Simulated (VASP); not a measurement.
# Which magnetic order does EuSiPt take?

Wanted: the lowest of several collinear orders of EuSiPt. The start is a computed cell from the Materials Project.

Method: PBE, DFT+U (Eu f 6 eV), spin-polarised, from parallel moments; plane waves and PAW (Eu, Si, Pt), in VASP 6.6.1.

## 1. The structure

The structure is cubic, space group P2_13 (No. 198). Conventional cell: a = 6.427 Å, b = 6.427 Å, c = 6.427 Å, α = 90.00°, β = 90.00°, γ = 90.00°. Eu has 7 Pt at 3.22 to 3.75 Å and 7 Si at 3.23 to 3.72 Å nearest. Nearest to Si lie 3 Pt at 2.33 Å and 7 Eu at 3.23 to 3.72 Å. Nearest to Pt lie 3 Si at 2.33 Å and 4 Eu at 3.22 to 3.25 Å. Farther neighbours are not listed.

## 2. Magnetic order, 12 atoms

Each run starts from other signs of the moments at the same geometry and cutoff; gentle mixing helps it keep them. Any wave vector in a name is a fraction of the reciprocal vectors of the first cell as typed.

Input file INCAR:

```
SYSTEM = EuSiPt
PREC = Normal
ENCUT = 420
EDIFF = 1E-06
NELM = 150
ISMEAR = -1
SIGMA = 0.15
LREAL = .FALSE.
ALGO = Normal
GGA = PE
NBANDS = 82
ISPIN = 2
MAGMOM = 7 7 7 7 0 0 0 0 0 0 0 0
LDAU = .TRUE.
LDAUTYPE = 2
LDAUL = 3 -1 -1
LDAUU = 6 0 0
LDAUJ = 0 0 0
LDAUPRINT = 1
LASPH = .TRUE.
LMAXMIX = 6
AMIX = 0.2
BMIX = 1E-04
AMIX_MAG = 0.8
BMIX_MAG = 1E-04
LORBIT = 11
LWAVE = .FALSE.
LCHARG = .TRUE.
KPAR = 4
```

Input file POSCAR:

```
EuSiPt
1.0
    6.4269609779      0.0000000000      0.0000000000
    0.0000000000      6.4269609779      0.0000000000
    0.0000000000      0.0000000000      6.4269609779
Eu Si Pt
4 4 4
Direct
    0.8734837900      0.3734837900      0.1265162100
    0.3734837900      0.1265162100      0.8734837900
    0.1265162100      0.8734837900      0.3734837900
    0.6265162100      0.6265162100      0.6265162100
    0.1640537800      0.6640537800      0.8359462200
    0.6640537800      0.8359462200      0.1640537800
    0.8359462200      0.1640537800      0.6640537800
    0.3359462200      0.3359462200      0.3359462200
    0.5843542700      0.0843542700      0.4156457300
    0.0843542700      0.4156457300      0.5843542700
    0.4156457300      0.5843542700      0.0843542700
    0.9156457300      0.9156457300      0.9156457300
```

Input file KPOINTS:

```
Automatic mesh
0
Gamma
6 6 6
0 0 0
```

The projector-augmented-wave data sets are Eu, Si and Pt (PBE family, release 64).

Launch:

```
$ mpirun -np 4 vasp_std
```

What it wrote:

```text
[banner, memory and clock lines left out]
running    4 mpi-ranks, on    1 nodes
 distrk:  each k-point on    1 cores,    4 groups
 distr:  one band on    1 cores,    1 groups

 POSCAR found type information on POSCAR EuSiPt
 POSCAR found :  3 types and      12 ions
 LDA part: xc-table for (Slater+PW92), standard interpolation
 POSCAR, INCAR and KPOINTS ok, starting setup
 FFT: planning ... GRIDC
 FFT: planning ... GRID_SOFT
 FFT: planning ... GRID
 WAVECAR not read
 entering main loop
       N       E                     dE             d eps       ncg     rms          rms(c)
DAV:   1     0.157090240807E+04    0.15709E+04   -0.31021E+04 11692   0.488E+03
DAV:   2     0.479092001396E+03   -0.10918E+04   -0.98874E+03 11912   0.116E+03
DAV:   3     0.472288196968E+02   -0.43186E+03   -0.36784E+03 10114   0.322E+02
DAV:   4    -0.574268404069E+02   -0.10466E+03   -0.98923E+02 12748   0.167E+02
DAV:   5    -0.762963969713E+02   -0.18870E+02   -0.18328E+02 14702   0.787E+01    0.211E+02
DAV:   6    -0.100284416420E+03   -0.23988E+02   -0.47012E+01 14798   0.457E+01    0.812E+01
DAV:   7    -0.101319424907E+03   -0.10350E+01   -0.89305E+00 15142   0.315E+01    0.611E+01
DAV:   8    -0.101226021819E+03    0.93403E-01   -0.12512E+00 15336   0.105E+01    0.276E+01
DAV:   9    -0.101196372021E+03    0.29650E-01   -0.45095E-01 14878   0.681E+00    0.224E+01
DAV:  10    -0.101144160607E+03    0.52211E-01   -0.69341E-01 13022   0.113E+01    0.109E+01
DAV:  11    -0.101148378044E+03   -0.42174E-02   -0.19741E-01 14480   0.590E+00    0.378E+00
DAV:  12    -0.101151006307E+03   -0.26283E-02   -0.57231E-02 14952   0.318E+00    0.141E+00
DAV:  13    -0.101152519110E+03   -0.15128E-02   -0.26303E-02 15144   0.175E+00    0.172E+00
DAV:  14    -0.101152557003E+03   -0.37893E-04   -0.11490E-02 14672   0.145E+00    0.624E-01
DAV:  15    -0.101152901696E+03   -0.34469E-03   -0.68339E-03 14248   0.101E+00    0.533E-01
DAV:  16    -0.101153216507E+03   -0.31481E-03   -0.31544E-03 15048   0.801E-01    0.276E-01
DAV:  17    -0.101153386475E+03   -0.16997E-03   -0.17696E-03 14952   0.467E-01    0.162E-01
DAV:  18    -0.101153479115E+03   -0.92640E-04   -0.95703E-04 13400   0.411E-01    0.862E-02
DAV:  19    -0.101153533247E+03   -0.54132E-04   -0.58240E-04 12288   0.256E-01    0.516E-02
DAV:  20    -0.101153567006E+03   -0.33759E-04   -0.34601E-04 11552   0.238E-01    0.471E-02
DAV:  21    -0.101153588370E+03   -0.21364E-04   -0.21526E-04 10402   0.145E-01    0.438E-02
DAV:  22    -0.101153601239E+03   -0.12869E-04   -0.13193E-04 10354   0.135E-01    0.197E-02
DAV:  23    -0.101153609744E+03   -0.85046E-05   -0.84827E-05 10194   0.875E-02    0.101E-02
DAV:  24    -0.101153615117E+03   -0.53735E-05   -0.53000E-05 10108   0.790E-02    0.420E-03
DAV:  25    -0.101153618648E+03   -0.35310E-05   -0.34718E-05  9574   0.517E-02    0.415E-03
DAV:  26    -0.101153620897E+03   -0.22492E-05   -0.22361E-05  8848   0.463E-02    0.350E-03
DAV:  27    -0.101153622363E+03   -0.14652E-05   -0.14591E-05  7346   0.303E-02    0.533E-03
DAV:  28    -0.101153623343E+03   -0.98073E-06   -0.96756E-06  6620   0.271E-02
   1 F= -.10115362E+03 E0= -.10101035E+03  d E =-.286540E+00  mag=    28.1718
```

Run time: 3.3 min. Hardware: 4 MPI ranks of Intel Xeon 6975P-C (Granite Rapids), shared host; peak memory 2.4 GiB.

The logs omit lines about the potential files and the build; timing stands in the text.

OUTCAR, selected parts (step 2):

```text
ion  position               nearest neighbor table
   1  0.873  0.373  0.127-   9 3.22   5 3.23  10 3.25  12 3.25  11 3.25   7 3.27   8 3.27   6 3.27

  LATTYP: Found a simple cubic cell.
 ALAT       =     6.4269609779

 Subroutine GETGRP returns: Found 12 space group operations
 (whereof  3 operations were pure point group operations)

The static configuration has the point symmetry C_3 .
 The point group associated with its full space group is T   .

 Found     24 irreducible k-points:

   k-points           NKPTS =     24   k-points in BZ     NKDIM =     24   number of bands    NBANDS=     82

   dimension x,y,z NGX =    32 NGY =   32 NGZ =   32
   dimension x,y,z NGXF=    64 NGYF=   64 NGZF=   64

   ENCUT  =  420.0 eV  30.87 Ry    5.56 a.u.  10.74 10.74 10.74*2*pi/ulx,y,z

   NELECT =     124.0000    total number of electrons

 k-points in reciprocal lattice and weights: Automatic mesh
   0.00000000  0.00000000  0.00000000       0.005
   0.16666667  0.00000000  0.00000000       0.028
   0.33333333  0.00000000  0.00000000       0.028
   0.50000000  0.00000000  0.00000000       0.014
   0.16666667  0.16666667  0.00000000       0.056
   0.33333333  0.16666667  0.00000000       0.056
  -0.16666667  0.33333333  0.00000000       0.056
   0.50000000  0.16666667  0.00000000       0.028
  -0.16666667  0.50000000  0.00000000       0.028
[...]
0.50000000  0.50000000  0.33333333       0.028
   0.50000000  0.50000000  0.50000000       0.005

atom =   1  type =  1  l = 3

 onsite density matrix

spin component  1

  0.9704  0.0009  0.0010 -0.0037 -0.0029 -0.0007  0.0022
  0.0009  0.9724  0.0006  0.0011  0.0007  0.0001 -0.0008
  0.0010  0.0006  0.9733 -0.0014 -0.0015 -0.0004  0.0009
 -0.0037  0.0011 -0.0014  0.9724 -0.0029 -0.0017  0.0025
 -0.0029  0.0007 -0.0015 -0.0029  0.9701 -0.0008 -0.0002
 -0.0007  0.0001 -0.0004 -0.0017 -0.0008  0.9712  0.0008
  0.0022 -0.0008  0.0009  0.0025 -0.0002  0.0008  0.9736

spin component  2

  0.0011 -0.0000  0.0000  0.0002  0.0001 -0.0001 -0.0000
 -0.0000  0.0009  0.0000 -0.0000 -0.0000 -0.0000 -0.0000
  0.0000  0.0000  0.0009  0.0001  0.0001 -0.0001 -0.0001
  0.0002 -0.0000  0.0001  0.0011  0.0000  0.0001 -0.0002
  0.0001 -0.0000  0.0001  0.0000  0.0011  0.0000 -0.0001
 -0.0001 -0.0000 -0.0001  0.0001  0.0000  0.0010 -0.0000
 -0.0000 -0.0000 -0.0001 -0.0002 -0.0001 -0.0000  0.0009

 occupancies and eigenvectors

  o =  0.0007  v =  0.0000  0.0000  0.0000  0.0000  0.0000  0.0000  0.0000  0.3201 -0.0000 -0.0622 -0.6162 -0.1689  0.2792 -0.6383      0.0000  0.0000  0.0000  0.0000  0.0000  0.0000  0.0000  0.0000  0.0000  0.0000  0.0000  0.0000  0.0000  0.0000
  o =  0.0007  v =  0.0000  0.0000  0.0000  0.0000  0.0000  0.0000  0.0000 -0.1803 -0.0000 -0.7265  0.1075  0.2783 -0.4443 -0.3914      0.0000  0.0000  0.0000  0.0000  0.0000  0.0000  0.0000  0.0000  0.0000  0.0000  0.0000  0.0000  0.0000  0.0000
  o =  0.0009  v =  0.0000  0.0000  0.0000  0.0000  0.0000  0.0000  0.0000  0.1925  0.8121 -0.2765 -0.0172  0.2555  0.3365  0.2197      0.0000  0.0000  0.0000  0.0000  0.0000  0.0000  0.0000  0.0000  0.0000  0.0000  0.0000  0.0000  0.0000  0.0000
  o =  0.0010  v =  0.0000  0.0000  0.0000  0.0000  0.0000  0.0000  0.0000 -0.2556  0.5834  0.3932  0.0387 -0.3457 -0.4673 -0.3168      0.0000  0.0000  0.0000  0.0000  0.0000  0.0000  0.0000  0.0000  0.0000  0.0000  0.0000  0.0000  0.0000  0.0000
  o =  0.0011  v =  0.0000  0.0000  0.0000  0.0000  0.0000  0.0000  0.0000 -0.4288 -0.0000 -0.1808  0.4590 -0.3788  0.5915 -0.2816      0.0000  0.0000  0.0000  0.0000  0.0000  0.0000  0.0000  0.0000  0.0000  0.0000  0.0000  0.0000  0.0000  0.0000
  o =  0.0011  v =  0.0000  0.0000  0.0000  0.0000  0.0000  0.0000  0.0000 -0.5898  0.0000  0.3198 -0.2542  0.6459  0.2034 -0.1634      0.0000  0.0000  0.0000  0.0000  0.0000  0.0000  0.0000  0.0000  0.0000  0.0000  0.0000  0.0000  0.0000  0.0000
  o =  0.0014  v =  0.0000  0.0000  0.0000  0.0000  0.0000  0.0000  0.0000 -0.4806  0.0150 -0.3198 -0.5758 -0.3854 -0.0415  0.4298      0.0000  0.0000  0.0000  0.0000  0.0000  0.0000  0.0000  0.0000  0.0000  0.0000  0.0000  0.0000  0.0000  0.0000
  o =  0.9629  v = -0.5511  0.1825 -0.1362 -0.5190 -0.4995 -0.2298  0.2696  0.0000  0.0000  0.0000  0.0000  0.0000  0.0000  0.0000      0.0000  0.0000  0.0000  0.0000  0.0000  0.0000  0.0000  0.0000  0.0000  0.0000  0.0000  0.0000  0.0000  0.0000
  o =  0.9712  v =  0.3382  0.0000 -0.2746 -0.1121  0.3104 -0.8069  0.2241  0.0000  0.0000  0.0000  0.0000  0.0000  0.0000  0.0000      0.0000  0.0000  0.0000  0.0000  0.0000  0.0000  0.0000  0.0000  0.0000  0.0000  0.0000  0.0000  0.0000  0.0000
  o =  0.9712  v = -0.4776  0.0000  0.4987 -0.0498  0.6366 -0.0240  0.3388  0.0000  0.0000  0.0000  0.0000  0.0000  0.0000  0.0000      0.0000  0.0000  0.0000  0.0000  0.0000  0.0000  0.0000  0.0000  0.0000  0.0000  0.0000  0.0000  0.0000  0.0000
  o =  0.9721  v = -0.1708 -0.6797  0.3875  0.1023 -0.2622 -0.4109 -0.3325  0.0000  0.0000  0.0000  0.0000  0.0000  0.0000  0.0000      0.0000  0.0000  0.0000  0.0000  0.0000  0.0000  0.0000  0.0000  0.0000  0.0000  0.0000  0.0000  0.0000  0.0000
  o =  0.9734  v = -0.0218  0.7104  0.4058  0.2312 -0.1226 -0.3341 -0.3874  0.0000  0.0000  0.0000  0.0000  0.0000  0.0000  0.0000      0.0000  0.0000  0.0000  0.0000  0.0000  0.0000  0.0000  0.0000  0.0000  0.0000  0.0000  0.0000  0.0000  0.0000
  o =  0.9763  v =  0.5544  0.0000  0.5513 -0.5808 -0.1334  0.1140  0.1434  0.0000  0.0000  0.0000  0.0000  0.0000  0.0000  0.0000      0.0000  0.0000  0.0000  0.0000  0.0000  0.0000  0.0000  0.0000  0.0000  0.0000  0.0000  0.0000  0.0000  0.0000
  o =  0.9763  v =  0.1295  0.0000  0.1964  0.5606 -0.3837 -0.0454  0.6936  0.0000  0.0000  0.0000  0.0000  0.0000  0.0000  0.0000      0.0000  0.0000  0.0000  0.0000  0.0000  0.0000  0.0000  0.0000  0.0000  0.0000  0.0000  0.0000  0.0000  0.0000

atom =   2  type =  1  l = 3

 onsite density matrix

spin component  1

  0.9704 -0.0009  0.0010 -0.0037  0.0029 -0.0007 -0.0022
 -0.0009  0.9724 -0.0006 -0.0011  0.0007 -0.0001 -0.0008
  0.0010 -0.0006  0.9733 -0.0014  0.0015 -0.0004 -0.0009
 -0.0037 -0.0011 -0.0014  0.9724  0.0029 -0.0017 -0.0025
  0.0029  0.0007  0.0015  0.0029  0.9701  0.0008 -0.0002
 -0.0007 -0.0001 -0.0004 -0.0017  0.0008  0.9712 -0.0008
 -0.0022 -0.0008 -0.0009 -0.0025 -0.0002 -0.0008  0.9736

spin component  2

  0.0011  0.0000  0.0000  0.0002 -0.0001 -0.0001  0.0000
  0.0000  0.0009 -0.0000  0.0000 -0.0000  0.0000 -0.0000
  0.0000 -0.0000  0.0009  0.0001 -0.0001 -0.0001  0.0001
  0.0002  0.0000  0.0001  0.0011 -0.0000  0.0001  0.0002
 -0.0001 -0.0000 -0.0001 -0.0000  0.0011 -0.0000 -0.0001
 -0.0001  0.0000 -0.0001  0.0001 -0.0000  0.0010  0.0000
[...]
o =  0.9712  v = -0.5598  0.0000  0.5598  0.0120  0.5066 -0.2311  0.2511  0.0000  0.0000  0.0000  0.0000  0.0000  0.0000  0.0000      0.0000  0.0000  0.0000  0.0000  0.0000  0.0000  0.0000  0.0000  0.0000  0.0000  0.0000  0.0000  0.0000  0.0000
  o =  0.9721  v = -0.1708  0.6797  0.3875 -0.1023 -0.2622  0.4109 -0.3325  0.0000  0.0000  0.0000  0.0000  0.0000  0.0000  0.0000      0.0000  0.0000  0.0000  0.0000  0.0000  0.0000  0.0000  0.0000  0.0000  0.0000  0.0000  0.0000  0.0000  0.0000
  o =  0.9734  v = -0.0218 -0.7104  0.4058 -0.2312 -0.1226  0.3341 -0.3874  0.0000  0.0000  0.0000  0.0000  0.0000  0.0000  0.0000      0.0000  0.0000  0.0000  0.0000  0.0000  0.0000  0.0000  0.0000  0.0000  0.0000  0.0000  0.0000  0.0000  0.0000
  o =  0.9763  v = -0.5606  0.0000 -0.5612 -0.5495  0.1541  0.1113 -0.1809  0.0000  0.0000  0.0000  0.0000  0.0000  0.0000  0.0000      0.0000  0.0000  0.0000  0.0000  0.0000  0.0000  0.0000  0.0000  0.0000  0.0000  0.0000  0.0000  0.0000  0.0000
  o =  0.9763  v =  0.0992  0.0000  0.1662 -0.5913 -0.3759  0.0516  0.6848  0.0000  0.0000  0.0000  0.0000  0.0000  0.0000  0.0000      0.0000  0.0000  0.0000  0.0000  0.0000  0.0000  0.0000  0.0000  0.0000  0.0000  0.0000  0.0000  0.0000  0.0000

 average (electrostatic) potential at core
       1 -35.2763       2 -35.2763       3 -35.2763       4 -35.2763       5 -83.4303
       6 -83.4303       7 -83.4303       8 -83.4303       9 -68.6105      10 -68.6105
      11 -68.6105      12 -68.6105

 E-fermi :   5.7186

 spin component 1
 k-point     1 :       0.0000    0.0000    0.0000
  band No.  band energies     occupation
    ...
     73       4.7878      0.99799
     74       4.7878      0.99799
     75       4.7878      0.99799
     76       5.3091      0.93876
     77       5.3091      0.93876
     78       6.3650      0.01326
     79       6.3650      0.01326
     80       6.3650      0.01326
     81       7.0283      0.00016
     82       7.0283      0.00016

 k-point     2 :       0.1667    0.0000    0.0000
  band No.  band energies     occupation
    ...
     73       4.7907      0.99795
     74       4.8925      0.99596
     75       4.9603      0.99367
     76       5.1264      0.98107
     77       5.3876      0.90083
     78       6.3131      0.01864
     79       6.4269      0.00882
     80       6.5118      0.00503
     81       6.9618      0.00025
     82       7.0056      0.00019

 k-point     3 :       0.3333    0.0000    0.0000
  band No.  band energies     occupation
    ...
     73       4.8415      0.99712
     74       4.8517      0.99692
     75       5.0274      0.99012
     76       5.2042      0.96861
     77       5.6201      0.65844
     78       6.3326      0.01641
     79       6.5220      0.00470
     80       6.5762      0.00328
     81       6.7769      0.00086
     82       6.9479      0.00028

 k-point     4 :       0.5000    0.0000    0.0000
  band No.  band energies     occupation
    ...
     72       4.6781      0.99903
     73       4.8730      0.99645
     74       4.8730      0.99645
     75       5.0826      0.98579
     76       5.0826      0.98579
     77       6.1001      0.07286
     78       6.1001      0.07286
     79       6.5760      0.00328
     80       6.5760      0.00328
     81       6.8150      0.00067
    ...

 k-point     5 :       0.1667    0.1667    0.0000
  band No.  band energies     occupation
    ...
     73       4.8028      0.99777
     74       4.9397      0.99447
     75       4.9831      0.99263
     76       5.1289      0.98076
     77       5.4008      0.89270
     78       6.2946      0.02103
     79       6.4222      0.00910
     80       6.7175      0.00128
     81       6.9162      0.00034
     82       7.1647      0.00007

 k-point     6 :       0.3333    0.1667    0.0000
  band No.  band energies     occupation
    ...
     73       4.8346      0.99725
     74       4.8534      0.99688
     75       4.9845      0.99256
     76       5.1698      0.97487
     77       5.6785      0.56636
     78       6.3667      0.01311
     79       6.5124      0.00501
     80       6.7783      0.00085
     81       6.9825      0.00022
     82       7.1241      0.00009

  Total        4.8502237      4.8502237      4.8502237      0.0000000      0.0000000      0.0000000
  in kB       29.2721999     29.2721999     29.2721999      0.0000000      0.0000000      0.0000000
  external PRESSURE =      29.2721999 kB  Pullay stress =       0.0000000 kB

  energy-cutoff  :      420.00
  volume of cell :      265.47
      direct lattice vectors                 reciprocal lattice vectors
     6.426960978  0.000000000  0.000000000     0.155594534  0.000000000  0.000000000
     0.000000000  6.426960978  0.000000000     0.000000000  0.155594534  0.000000000
     0.000000000  0.000000000  6.426960978     0.000000000  0.000000000  0.155594534

 POSITION                                       TOTAL-FORCE (eV/Angst)
 -----------------------------------------------------------------------------------
      5.61385      2.40037      0.81311        -0.001663     -0.001663      0.001663
      2.40037      0.81311      5.61385        -0.001663      0.001663     -0.001663
      0.81311      5.61385      2.40037         0.001663     -0.001663     -0.001663
      4.02660      4.02660      4.02660         0.001663      0.001663      0.001663
      1.05437      4.26785      5.37259         0.011410      0.011410     -0.011410
      4.26785      5.37259      1.05437         0.011410     -0.011410      0.011410
      5.37259      1.05437      4.26785        -0.011410      0.011410      0.011410
      2.15911      2.15911      2.15911        -0.011410     -0.011410     -0.011410
      3.75562      0.54214      2.67134         0.015666      0.015666     -0.015666
      0.54214      2.67134      3.75562         0.015666     -0.015666      0.015666
      2.67134      3.75562      0.54214        -0.015666      0.015666      0.015666
      5.88482      5.88482      5.88482        -0.015666     -0.015666     -0.015666
 -----------------------------------------------------------------------------------
    total drift:                                0.000001      0.000003     -0.000000

  FREE ENERGIE OF THE ION-ELECTRON SYSTEM (eV)
  ---------------------------------------------------
  free  energy   TOTEN  =      -101.1536233433 eV

  energy  without entropy=     -100.8670833546  energy(sigma->0) =     -101.01035335

 total charge
# of ion       s       p       d       f       tot
--------------------------------------------------
    1        2.041   5.764   0.271   6.803  14.879
    2        2.041   5.764   0.271   6.803  14.879
    3        2.041   5.764   0.271   6.803  14.879
    4        2.041   5.764   0.271   6.803  14.879
    5        0.773   0.885   0.000   0.000   1.658
    6        0.773   0.885   0.000   0.000   1.658
    7        0.773   0.885   0.000   0.000   1.658
    8        0.773   0.885   0.000   0.000   1.658
    9        0.822   0.617   8.158   0.000   9.596
   10        0.822   0.617   8.158   0.000   9.596
   11        0.822   0.617   8.158   0.000   9.596
   12        0.822   0.617   8.158   0.000   9.596
--------------------------------------------------
tot         14.542  29.064  33.716  27.210 104.533

 magnetization (x)
# of ion       s       p       d       f       tot
--------------------------------------------------
    1       -0.012  -0.113   0.055   6.789   6.720
    2       -0.012  -0.113   0.055   6.789   6.720
    3       -0.012  -0.113   0.055   6.789   6.720
    4       -0.012  -0.113   0.055   6.789   6.720
    5       -0.006  -0.009   0.000   0.000  -0.015
    6       -0.006  -0.009   0.000   0.000  -0.015
    7       -0.006  -0.009   0.000   0.000  -0.015
    8       -0.006  -0.009   0.000   0.000  -0.015
    9       -0.008   0.002  -0.024   0.000  -0.030
   10       -0.008   0.002  -0.024   0.000  -0.030
   11       -0.008   0.002  -0.024   0.000  -0.030
   12       -0.008   0.002  -0.024   0.000  -0.030
--------------------------------------------------
tot         -0.102  -0.480   0.124  27.156  26.699

[... 6 further parts left out ...]
```

The magnetic state follows from one typed start and may not be the lowest.

Numbers from this step:

```yaml
electronic_cycles: 28
electrons: 124
free_energy_toten: -101.1536 eV
energy_at_zero_smearing: -101.0104 eV
fermi_energy: 5.719 eV
moment_of_the_cell_from_the_last_line_of_the_log: 28.17 μB
metallic: yes
```

Spin moment in the PAW sphere by atom:

```csv
atom,spin moment in the PAW sphere (μB)
Eu1,6.72
Eu2,6.72
Eu3,6.72
Eu4,6.72
Si5,-0.01
Si6,-0.01
Si7,-0.01
Si8,-0.01
Pt9,-0.03
Pt10,-0.03
Pt11,-0.03
Pt12,-0.03
```

Spin density in the ac plane at fractional y = 0.084, with atoms of Pt within 0.2 Å of it.

Values in e/Å³, 10 rows by 16 columns, each cell a mean:
```
0.0 0.0 0.0 0.1 0.6 3.0 3.9 1.5 0.1 0.0 0.0 0.0 0.0 0.0 0.0 0.0
0.0 0.0 0.0 0.1 0.8 4.0 5.2 2.0 0.2 0.0 0.0 0.0 0.0 0.0 0.0 0.0
0.0 0.0 0.0 0.0 0.1 0.3 0.4 0.2 0.0 0.0 0.0 0.0 0.0 0.0 0.0 0.0
0.0 0.0 0.0 0.0 0.0 0.0 0.0 0.0 0.0 0.0 0.0 0.0 0.0 0.0 0.0 0.0
0.0 0.0 0.0 0.0 0.0 0.0 0.0 0.0 0.0 0.0 0.0 0.0 0.0 0.0 0.0 0.0
0.0 0.0 0.0 0.0 0.0 0.0 0.0 0.0 0.0 0.0 0.0 0.0 0.0 0.0 0.0 0.0
0.0 0.0 0.0 0.0 0.0 0.0 0.0 0.0 0.0 0.0 0.0 0.0 0.0 0.0 0.0 0.0
0.0 0.0 0.0 0.0 0.0 0.0 0.0 0.0 0.0 0.0 0.0 0.0 0.0 0.0 0.0 0.0
0.0 0.0 0.0 0.0 0.0 0.0 0.0 0.0 0.0 0.0 0.0 0.0 0.0 0.0 0.0 0.0
0.0 0.0 0.0 0.0 0.0 0.1 0.1 0.1 0.0 0.0 0.0 0.0 0.0 0.0 0.0 0.0
```
Columns run along a (6.4 Å), rows up along c (6.4 Å). Atoms in or near the plane, at fractional coordinates: Pt at (0.58, 0.42).

(Continued in part 2 of 2.)

[Lines on the potential files, build, host, timing and source positions are cut from VASP's logs without a mark.]

[Logs are printed without paths, hosts, clocks, repeated set-up lines and the standing remarks that a program may print on its own settings, such as how far it seeks lower states.]

[Hosts, paths, dates, database ids (printed as entryN), source tags and the programs' standing remarks are cut or masked in the printed files.]

[Runs that stopped without an error message from VASP are left out.]

[In band tables of VASP the shares of atoms and orbitals are scaled to a sum of 1 inside the atoms' spheres.]
